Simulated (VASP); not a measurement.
# Zr3N4: GW quasiparticle gap

How does the gap of Zr3N4 change from the starting functional to GW? The cell has space group I-43d. The start is a cell from a database of measured crystal structures.

Main program and level: VASP 6.6.1; PBE, spin-orbit coupling; plane waves and PAW (Zr_sv_GW, N_GW), in the first sound run; inputs show where later runs differ.

## 1. Set-up

The structure is cubic, space group I-43d (No. 220). Conventional cell: a = 6.740 Å, b = 6.740 Å, c = 6.740 Å, α = 90.00°, β = 90.00°, γ = 90.00°. Nearest to Zr lie 8 N at 2.19 to 2.49 Å. Nearest to N lie 6 Zr at 2.19 to 2.49 Å. Farther neighbours and most contacts between anions are not listed.

Structure file:

```
Zr N
1.0
    -3.37000    3.37000    3.37000
     3.37000   -3.37000    3.37000
     3.37000    3.37000   -3.37000
Zr N
6 8
Direct
  0.25000 0.62500 0.37500
  0.37500 0.25000 0.62500
  0.75000 0.87500 0.12500
  0.12500 0.75000 0.87500
  0.62500 0.37500 0.25000
  0.87500 0.12500 0.75000
  0.12600 0.12600 0.12600
  0.87400 0.50000 0.00000
  0.50000 0.00000 0.37400
  0.00000 0.87400 0.50000
  0.37400 0.50000 0.00000
  0.62600 0.62600 0.62600
  0.00000 0.37400 0.50000
  0.50000 0.00000 0.87400
```

## 2. Ground state

The orbitals come from a self-consistent PBE run. EDIFF is tight for accurate orbitals, and a narrow smearing avoids fractional occupations.

INCAR

```
SYSTEM = Zr3N4
PREC = Accurate
ENCUT = 450
EDIFF = 1E-08
NELM = 100
ISMEAR = 0
SIGMA = 0.01
LREAL = .FALSE.
ALGO = Normal
GGA = PE
LNONCOLLINEAR = .TRUE.
MAGMOM = 0 0 0 0 0 0 0 0 0 0 0 0 0 0 0 0 0 0 0 0 0 0 0 0 0 0 0 0 0 0 0 0 0 0 0 0 0 0 0 0 0 0
NBANDS = 140
GGA_COMPAT = .FALSE.
LASPH = .TRUE.
LSORBIT = .TRUE.
LMAXMIX = 4
LORBIT = 11
LWAVE = .TRUE.
LCHARG = .FALSE.
KPAR = 8
```

POSCAR

```
Zr3N4
1.0
   -3.3700000000      3.3700000000      3.3700000000
    3.3700000000     -3.3700000000      3.3700000000
    3.3700000000      3.3700000000     -3.3700000000
Zr N
6 8
Direct
    0.2500000000      0.6250000000      0.3750000000
    0.3750000000      0.2500000000      0.6250000000
    0.7500000000      0.8750000000      0.1250000000
    0.1250000000      0.7500000000      0.8750000000
    0.6250000000      0.3750000000      0.2500000000
    0.8750000000      0.1250000000      0.7500000000
    0.1260000000      0.1260000000      0.1260000000
    0.8740000000      0.5000000000      0.0000000000
    0.5000000000      0.0000000000      0.3740000000
    0.0000000000      0.8740000000      0.5000000000
    0.3740000000      0.5000000000      0.0000000000
    0.6260000000      0.6260000000      0.6260000000
    0.0000000000      0.3740000000      0.5000000000
    0.5000000000      0.0000000000      0.8740000000
```

KPOINTS

```
Automatic mesh
0
Gamma
4 4 4
0 0 0
```

The projector-augmented-wave data sets are Zr_sv_GW and N_GW (PBE family, release 64).

Started as:

```console
$ mpirun -np 16 vasp_ncl
```

The log of the run:

```text
[banner, memory and clock lines left out]
running   16 mpi-ranks, on    1 nodes
 distrk:  each k-point on    2 cores,    8 groups
 distr:  one band on    1 cores,    2 groups

 POSCAR found type information on POSCAR ZrN
 POSCAR found :  2 types and      14 ions
|                                                                             |
|           W    W    AA    RRRRR   N    N  II  N    N   GGGG   !!!           |
|           W    W   A  A   R    R  NN   N  II  NN   N  G    G  !!!           |
|           W    W  A    A  R    R  N N  N  II  N N  N  G       !!!           |
|           W WW W  AAAAAA  RRRRR   N  N N  II  N  N N  G  GGG   !            |
|           WW  WW  A    A  R   R   N   NN  II  N   NN  G    G                |
|           W    W  A    A  R    R  N    N  II  N    N   GGGG   !!!           |
|                                                                             |
|     For optimal performance we recommend to set                             |
|       NCORE = 2 up to number-of-cores-per-socket                            |
|     NCORE specifies how many cores store one orbital (NPAR=cpu/NCORE).      |
|     This setting can greatly improve the performance of VASP for DFT.       |
|     The default, NCORE=1 might be grossly inefficient on modern             |
|     multi-core architectures or massively parallel machines. Do your        |
|     Unfortunately you need to use the default for GW and RPA                |
|     calculations (for HF NCORE is supported but not extensively tested      |
|     yet).                                                                   |
|                                                                             |

 LDA part: xc-table for (Slater+PW92), standard interpolation
 POSCAR, INCAR and KPOINTS ok, starting setup
 FFT: planning ... GRIDC
 FFT: planning ... GRID_SOFT
 FFT: planning ... GRID
 WAVECAR not read
 entering main loop
       N       E                     dE             d eps       ncg     rms          rms(c)
DAV:   1     0.107075947073E+04    0.10708E+04   -0.58252E+04  2800   0.149E+03
DAV:   2    -0.714271644668E+02   -0.11422E+04   -0.10815E+04  4200   0.615E+02
DAV:   3    -0.184526653377E+03   -0.11310E+03   -0.11188E+03  3792   0.183E+02
DAV:   4    -0.189275646185E+03   -0.47490E+01   -0.47294E+01  4024   0.459E+01
DAV:   5    -0.189446058330E+03   -0.17041E+00   -0.16998E+00  3824   0.706E+00    0.339E+01
DAV:   6    -0.150860819148E+03    0.38585E+02   -0.21192E+02  3752   0.586E+01    0.122E+01
DAV:   7    -0.150496487156E+03    0.36433E+00   -0.16103E+01  3840   0.238E+01    0.603E+00
DAV:   8    -0.150276201688E+03    0.22029E+00   -0.18174E+00  3696   0.784E+00    0.161E+00
DAV:   9    -0.150235695275E+03    0.40506E-01   -0.41383E-01  3912   0.227E+00    0.552E-01
DAV:  10    -0.150233682671E+03    0.20126E-02   -0.25508E-02  3716   0.997E-01    0.283E-01
DAV:  11    -0.150234530087E+03   -0.84742E-03   -0.21979E-02  3840   0.602E-01    0.177E-01
DAV:  12    -0.150233427988E+03    0.11021E-02   -0.45158E-03  3824   0.307E-01    0.372E-02
DAV:  13    -0.150233431612E+03   -0.36245E-05   -0.36043E-04  3680   0.869E-02    0.111E-02
DAV:  14    -0.150233436860E+03   -0.52475E-05   -0.58383E-05  4040   0.295E-02    0.109E-02
DAV:  15    -0.150233433975E+03    0.28845E-05   -0.84467E-06  3840   0.135E-02    0.384E-03
DAV:  16    -0.150233434100E+03   -0.12428E-06   -0.46670E-06  3832   0.749E-03    0.160E-03
DAV:  17    -0.150233434062E+03    0.38030E-07   -0.46183E-07  3824   0.334E-03    0.218E-04
DAV:  18    -0.150233434129E+03   -0.67859E-07   -0.30663E-08  3008   0.879E-04    0.178E-04
DAV:  19    -0.150233434148E+03   -0.18574E-07   -0.25750E-09  2184   0.459E-04    0.496E-05
DAV:  20    -0.150233434161E+03   -0.13097E-07   -0.12371E-09  2112   0.230E-04    0.192E-05
DAV:  21    -0.150233434165E+03   -0.37617E-08   -0.47388E-10  2064   0.180E-04
   1 F= -.15023343E+03 E0= -.15023343E+03  d E =-.269896E-25  mag=    -0.0000    -0.0000    -0.0000
 writing wavefunctions
```

The job ended after 1.8 min (16 MPI ranks of Intel Xeon 6975P-C (Granite Rapids), shared host; peak memory 7.6 GiB).

Lines that name or quote the potential files are left out of all logs, and their timing lines are given in words.

From OUTCAR (step 2):

```text
ion  position               nearest neighbor table
   1  0.250  0.625  0.375-   8 2.19  13 2.19  12 2.19   9 2.19
   2  0.375  0.250  0.625-   9 2.19  10 2.19  11 2.19  12 2.19
   3  0.750  0.875  0.125-   7 2.19  10 2.19  11 2.19  14 2.19
   4  0.125  0.750  0.875-   8 2.19  13 2.19   7 2.19  14 2.19
   5  0.625  0.375  0.250-  13 2.19  14 2.19  11 2.19  12 2.19
   6  0.875  0.125  0.750-   8 2.19   9 2.19   7 2.19  10 2.19
   7  0.126  0.126  0.126-   3 2.19   4 2.19   6 2.19
   8  0.874  0.500  0.000-   1 2.19   4 2.19   6 2.19
   9  0.500  0.000  0.374-   2 2.19   6 2.19   1 2.19
  10  0.000  0.874  0.500-   2 2.19   3 2.19   6 2.19
  11  0.374  0.500  0.000-   2 2.19   3 2.19   5 2.19
  12  0.626  0.626  0.626-   2 2.19   1 2.19   5 2.19
  13  0.000  0.374  0.500-   1 2.19   4 2.19   5 2.19
  14  0.500  0.000  0.874-   3 2.19   5 2.19   4 2.19

  LATTYP: Found a body centered cubic cell.
 ALAT       =     6.7400000000

 Subroutine GETGRP returns: Found 24 space group operations
 (whereof  3 operations were pure point group operations)

The static configuration has the point symmetry C_3 .
 The point group associated with its full space group is T_d .

 Found     10 irreducible k-points:

   k-points           NKPTS =     10   k-points in BZ     NKDIM =     10   number of bands    NBANDS=    140

   dimension x,y,z NGX =    40 NGY =   40 NGZ =   40
   dimension x,y,z NGXF=    80 NGYF=   80 NGZF=   80

   ENCUT  =  450.0 eV  33.07 Ry    5.75 a.u.  10.10 10.10 10.10*2*pi/ulx,y,z

   NELECT =     112.0000    total number of electrons

 k-points in reciprocal lattice and weights: Automatic mesh
   0.00000000  0.00000000  0.00000000       0.016
   0.25000000  0.00000000  0.00000000       0.188
   0.50000000  0.00000000  0.00000000       0.094
   0.25000000  0.25000000  0.00000000       0.188
  -0.25000000 -0.25000000  0.00000000       0.188
   0.25000000  0.25000000  0.25000000       0.016
  -0.25000000 -0.25000000 -0.25000000       0.016
  -0.25000000  0.25000000  0.25000000       0.094
   0.50000000  0.50000000  0.25000000       0.188
   0.50000000  0.50000000  0.50000000       0.016

 average (electrostatic) potential at core
       1 -96.7565       2 -96.7565       3 -96.7565       4 -96.7565       5 -96.7565
       6 -96.7565       7 -56.4028       8 -56.4028       9 -56.4028      10 -56.4028
      11 -56.4028      12 -56.4028      13 -56.4028      14 -56.4028

 E-fermi :  10.5233

 k-point     1 :       0.0000    0.0000    0.0000
  band No.  band energies     occupation
    ...
    108      10.3764      1.00000
    109      10.4524      1.00000
    110      10.4524      1.00000
    111      10.4524      1.00000
    112      10.4524      1.00000
    113      11.1111      0.00000
    114      11.1111      0.00000
    115      11.1111      0.00000
    116      11.1111      0.00000
    117      11.9120      0.00000
    ...

 k-point     2 :       0.2500    0.0000    0.0000
  band No.  band energies     occupation
    ...
    108       9.5343      1.00000
    109       9.9033      1.00000
    110       9.9042      1.00000
    111      10.1260      1.00000
    112      10.1285      1.00000
    113      11.8212      0.00000
    114      11.8383      0.00000
    115      11.9294      0.00000
    116      11.9553      0.00000
    117      12.4400      0.00000
    ...

 k-point     3 :       0.5000    0.0000    0.0000
  band No.  band energies     occupation
    ...
    108       8.9051      1.00000
    109       9.5152      1.00000
    110       9.5152      1.00000
    111       9.5257      1.00000
    112       9.5257      1.00000
    113      12.6590      0.00000
    114      12.6590      0.00000
    115      12.7006      0.00000
    116      12.7006      0.00000
    117      12.7665      0.00000
    ...

  Total        4.8922804      4.8922804      4.8922804      0.0000000      0.0000000      0.0000000
  in kB       51.2002672     51.2002672     51.2002672      0.0000000      0.0000000      0.0000000
  external PRESSURE =      51.2002672 kB  Pullay stress =       0.0000000 kB

  energy-cutoff  :      450.00
  volume of cell :      153.09
      direct lattice vectors                 reciprocal lattice vectors
    -3.370000000  3.370000000  3.370000000     0.000000000  0.148367953  0.148367953
     3.370000000 -3.370000000  3.370000000     0.148367953  0.000000000  0.148367953
     3.370000000  3.370000000 -3.370000000     0.148367953  0.148367953  0.000000000

 POSITION                                       TOTAL-FORCE (eV/Angst)
 -----------------------------------------------------------------------------------
      2.52750     -0.00000      1.68500        -0.000000     -0.000000      0.000000
      1.68500      2.52750      0.00000        -0.000000     -0.000000      0.000000
      0.84250     -0.00000      5.05500        -0.000000     -0.000000      0.000000
      5.05500      0.84250      0.00000        -0.000000     -0.000000      0.000000
     -0.00000      1.68500      2.52750        -0.000000     -0.000000      0.000000
      0.00000      5.05500      0.84250        -0.000000     -0.000000      0.000000
      0.42462      0.42462      0.42462         0.190593      0.190593      0.190593
     -1.26038      1.26038      4.63038         0.190593     -0.190593     -0.190593
     -0.42462      2.94538      0.42462        -0.190593     -0.190593      0.190593
      4.63038     -1.26038      1.26038        -0.190593      0.190593     -0.190593
      0.42462     -0.42462      2.94538         0.190593     -0.190593     -0.190593
      2.10962      2.10962      2.10962         0.190593      0.190593      0.190593
      2.94538      0.42462     -0.42462        -0.190593      0.190593     -0.190593
      1.26038      4.63038     -1.26038        -0.190593     -0.190593      0.190593
 -----------------------------------------------------------------------------------
    total drift:                                0.000002      0.000002      0.000002

  FREE ENERGIE OF THE ION-ELECTRON SYSTEM (eV)
  ---------------------------------------------------
  free  energy   TOTEN  =      -150.2334341649 eV

  energy  without entropy=     -150.2334341649  energy(sigma->0) =     -150.23343416

 Spin-Orbit-Coupling matrix elements
 Ion:    1  E_soc:     -0.2642665
 Ion:    2  E_soc:     -0.2642665
 Ion:    3  E_soc:     -0.2642665
 Ion:    4  E_soc:     -0.2642665
 Ion:    5  E_soc:     -0.2642665
 Ion:    6  E_soc:     -0.2642665
 Ion:    7  E_soc:     -0.0001493
 Ion:    8  E_soc:     -0.0001493
 Ion:    9  E_soc:     -0.0001493
 Ion:   10  E_soc:     -0.0001493
 Ion:   11  E_soc:     -0.0001493
 Ion:   12  E_soc:     -0.0001493
 Ion:   13  E_soc:     -0.0001493
 Ion:   14  E_soc:     -0.0001493

 total charge
# of ion       s       p       d       f       tot
--------------------------------------------------
    1        2.271   5.780   1.028   0.034   9.113
    2        2.271   5.780   1.028   0.034   9.113
    3        2.271   5.780   1.028   0.034   9.113
    4        2.271   5.780   1.028   0.034   9.113
    5        2.271   5.780   1.028   0.034   9.113
    6        2.271   5.780   1.028   0.034   9.113
    7        1.229   2.420   0.000   0.000   3.649
    8        1.229   2.420   0.000   0.000   3.649
    9        1.229   2.420   0.000   0.000   3.649
   10        1.229   2.420   0.000   0.000   3.649
   11        1.229   2.420   0.000   0.000   3.649
   12        1.229   2.420   0.000   0.000   3.649
   13        1.229   2.420   0.000   0.000   3.649
   14        1.229   2.420   0.000   0.000   3.649
--------------------------------------------------
tot         23.458  54.044   6.166   0.204  83.871

 magnetization (x)
# of ion       s       p       d       f       tot
--------------------------------------------------
    1       -0.000   0.000   0.000   0.000  -0.000
    2       -0.000   0.000  -0.000  -0.000  -0.000
    3        0.000  -0.000  -0.000  -0.000   0.000
    4        0.000   0.000  -0.000  -0.000  -0.000
    5        0.000   0.000   0.000   0.000   0.000
    6        0.000   0.000   0.000   0.000   0.000
    7       -0.000  -0.000   0.000   0.000  -0.000
    8        0.000   0.000   0.000   0.000   0.000
    9        0.000   0.000   0.000   0.000   0.000
   10       -0.000  -0.000   0.000   0.000  -0.000
   11       -0.000  -0.000   0.000   0.000  -0.000
   12        0.000   0.000   0.000   0.000   0.000
   13        0.000   0.000   0.000   0.000   0.000
   14       -0.000  -0.000   0.000   0.000  -0.000
--------------------------------------------------
tot          0.000  -0.000  -0.000   0.000  -0.000

 magnetization (y)
# of ion       s       p       d       f       tot
--------------------------------------------------
    1        0.000   0.000   0.000   0.000   0.000
    2       -0.000   0.000   0.000   0.000  -0.000
    3        0.000   0.000  -0.000   0.000   0.000
    4        0.000  -0.000  -0.000  -0.000   0.000
    5       -0.000   0.000  -0.000   0.000  -0.000
    6       -0.000   0.000  -0.000   0.000  -0.000
    7       -0.000  -0.000   0.000   0.000  -0.000
    8       -0.000  -0.000   0.000   0.000  -0.000
    9        0.000   0.000   0.000   0.000   0.000
   10        0.000   0.000   0.000   0.000   0.000
   11        0.000   0.000   0.000   0.000   0.000
   12        0.000   0.000   0.000   0.000   0.000
   13       -0.000  -0.000   0.000   0.000  -0.000
   14       -0.000  -0.000   0.000   0.000  -0.000
--------------------------------------------------
tot          0.000   0.000  -0.000   0.000  -0.000

 magnetization (z)
# of ion       s       p       d       f       tot
--------------------------------------------------
    1        0.000   0.000   0.000   0.000   0.000
    2        0.000  -0.000  -0.000  -0.000  -0.000
    3       -0.000   0.000   0.000   0.000   0.000
    4        0.000   0.000  -0.000   0.000   0.000
    5       -0.000   0.000   0.000   0.000  -0.000
    6        0.000  -0.000  -0.000  -0.000   0.000
    7       -0.000  -0.000   0.000   0.000  -0.000
    8       -0.000  -0.000   0.000   0.000  -0.000
    9       -0.000  -0.000   0.000   0.000  -0.000
   10       -0.000  -0.000   0.000   0.000  -0.000
   11        0.000   0.000   0.000   0.000   0.000
   12        0.000   0.000   0.000   0.000   0.000
   13        0.000   0.000   0.000   0.000   0.000
   14        0.000   0.000   0.000   0.000   0.000
--------------------------------------------------
tot          0.000  -0.000   0.000   0.000   0.000

[... 3 further parts left out ...]
```

The gap is read on the k-mesh alone, so it is an upper bound where the band edges lie off the mesh. LASPH is switched on together with spin-orbit coupling, so the change from the scalar run holds both.

This step gave:

- free energy (TOTEN): -150.2334 eV
- Fermi energy: 10.52 eV
- pressure: 5.120 GPa
- gap on the k-mesh: 0.6587 eV
- least direct gap on the k-mesh: 0.6587 eV

The spin moment in the PAW sphere vanishes on all atoms.

On-site spin-orbit energy by atom:

| atom | on-site spin-orbit energy (eV) |
| --- | --- |
| Zr1 | -0.264 |
| Zr2 | -0.264 |
| Zr3 | -0.264 |
| Zr4 | -0.264 |
| Zr5 | -0.264 |
| Zr6 | -0.264 |
| N7 | 0.000 |
| N8 | 0.000 |
| N9 | 0.000 |
| N10 | 0.000 |
| N11 | 0.000 |
| N12 | 0.000 |
| N13 | 0.000 |
| N14 | 0.000 |

The cell has a gap of 0.659 eV on this mesh and a pressure of +5.1 GPa, which holds the misfit of the given cell and coordinates with this functional, and any error of cutoff, mesh and data sets. Forces of up to 0.33 eV/Å remain in these settings.

(Continued in part 2 of 3.)

[Lines on the potential files, build, host, timing and source positions are cut from VASP's logs without a mark.]

[Logs are printed without paths, hosts, clocks, repeated set-up lines and the standing remarks that a program may print on its own settings, such as how far it seeks lower states.]

[Hosts, paths, dates, database ids (printed as entryN), source tags and the programs' standing remarks are cut or masked in the printed files.]

[Pressures printed for these runs are not shown converged in the cutoff: they can be off by several GPa and have the wrong sign.]

[In band tables of VASP the shares of atoms and orbitals are scaled to a sum of 1 inside the atoms' spheres.]
